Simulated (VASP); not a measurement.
ZrCuGeAs: equation of state with PBE

The system is ZrCuGeAs.

```
CELL_PARAMETERS angstrom
3.71819 0.00000 0.00000
0.00000 3.71819 0.00000
0.00000 0.00000 9.63640
ATOMIC_POSITIONS crystal
Zr 0.50000 0.00000 0.22656
Zr 0.00000 0.50000 0.77344
As 0.50000 0.00000 0.67399
As 0.00000 0.50000 0.32601
Ge 0.50000 0.50000 0.00000
Ge 0.00000 0.00000 0.00000
Cu 0.50000 0.50000 0.50000
Cu 0.00000 0.00000 0.50000
```

The cell comes from a database or a generator and needn't be the stable form of this composition.

- Program: VASP 6.6.1
- Task: equation of state
- Functional: PBE
- Potentials or basis: VASP PAW PBE potentials, release 64 (Zr_sv, As, Ge_d, Cu)
- Cutoff: 520 eV
- k mesh: 7 × 7 × 3
- Occupations: fermi-dirac, width 0.05 eV
- Spin: no spin polarisation

```json
{"Equilibrium volume": "16.97 Å³/atom", "Bulk modulus at fixed shape and positions": "119 GPa", "Pressure derivative of the bulk modulus": "4.5"}
```

Energy against volume, from the lowest point:
```csv
volume (Å³/atom),energy (meV/atom)
15.654,44.00
15.987,23.58
16.320,9.90
16.653,2.24
16.986,0.00
17.319,2.61
17.652,9.57
```

All runs of the series together: 23 min on 1 thread of AMD EPYC 7R13 Processor (Zen 3) (shared host).

Caveat: the cell was scaled at fixed shape and fractional positions, which overstates the stiffness of a crystal with free parameters, most of all of layers and chains.
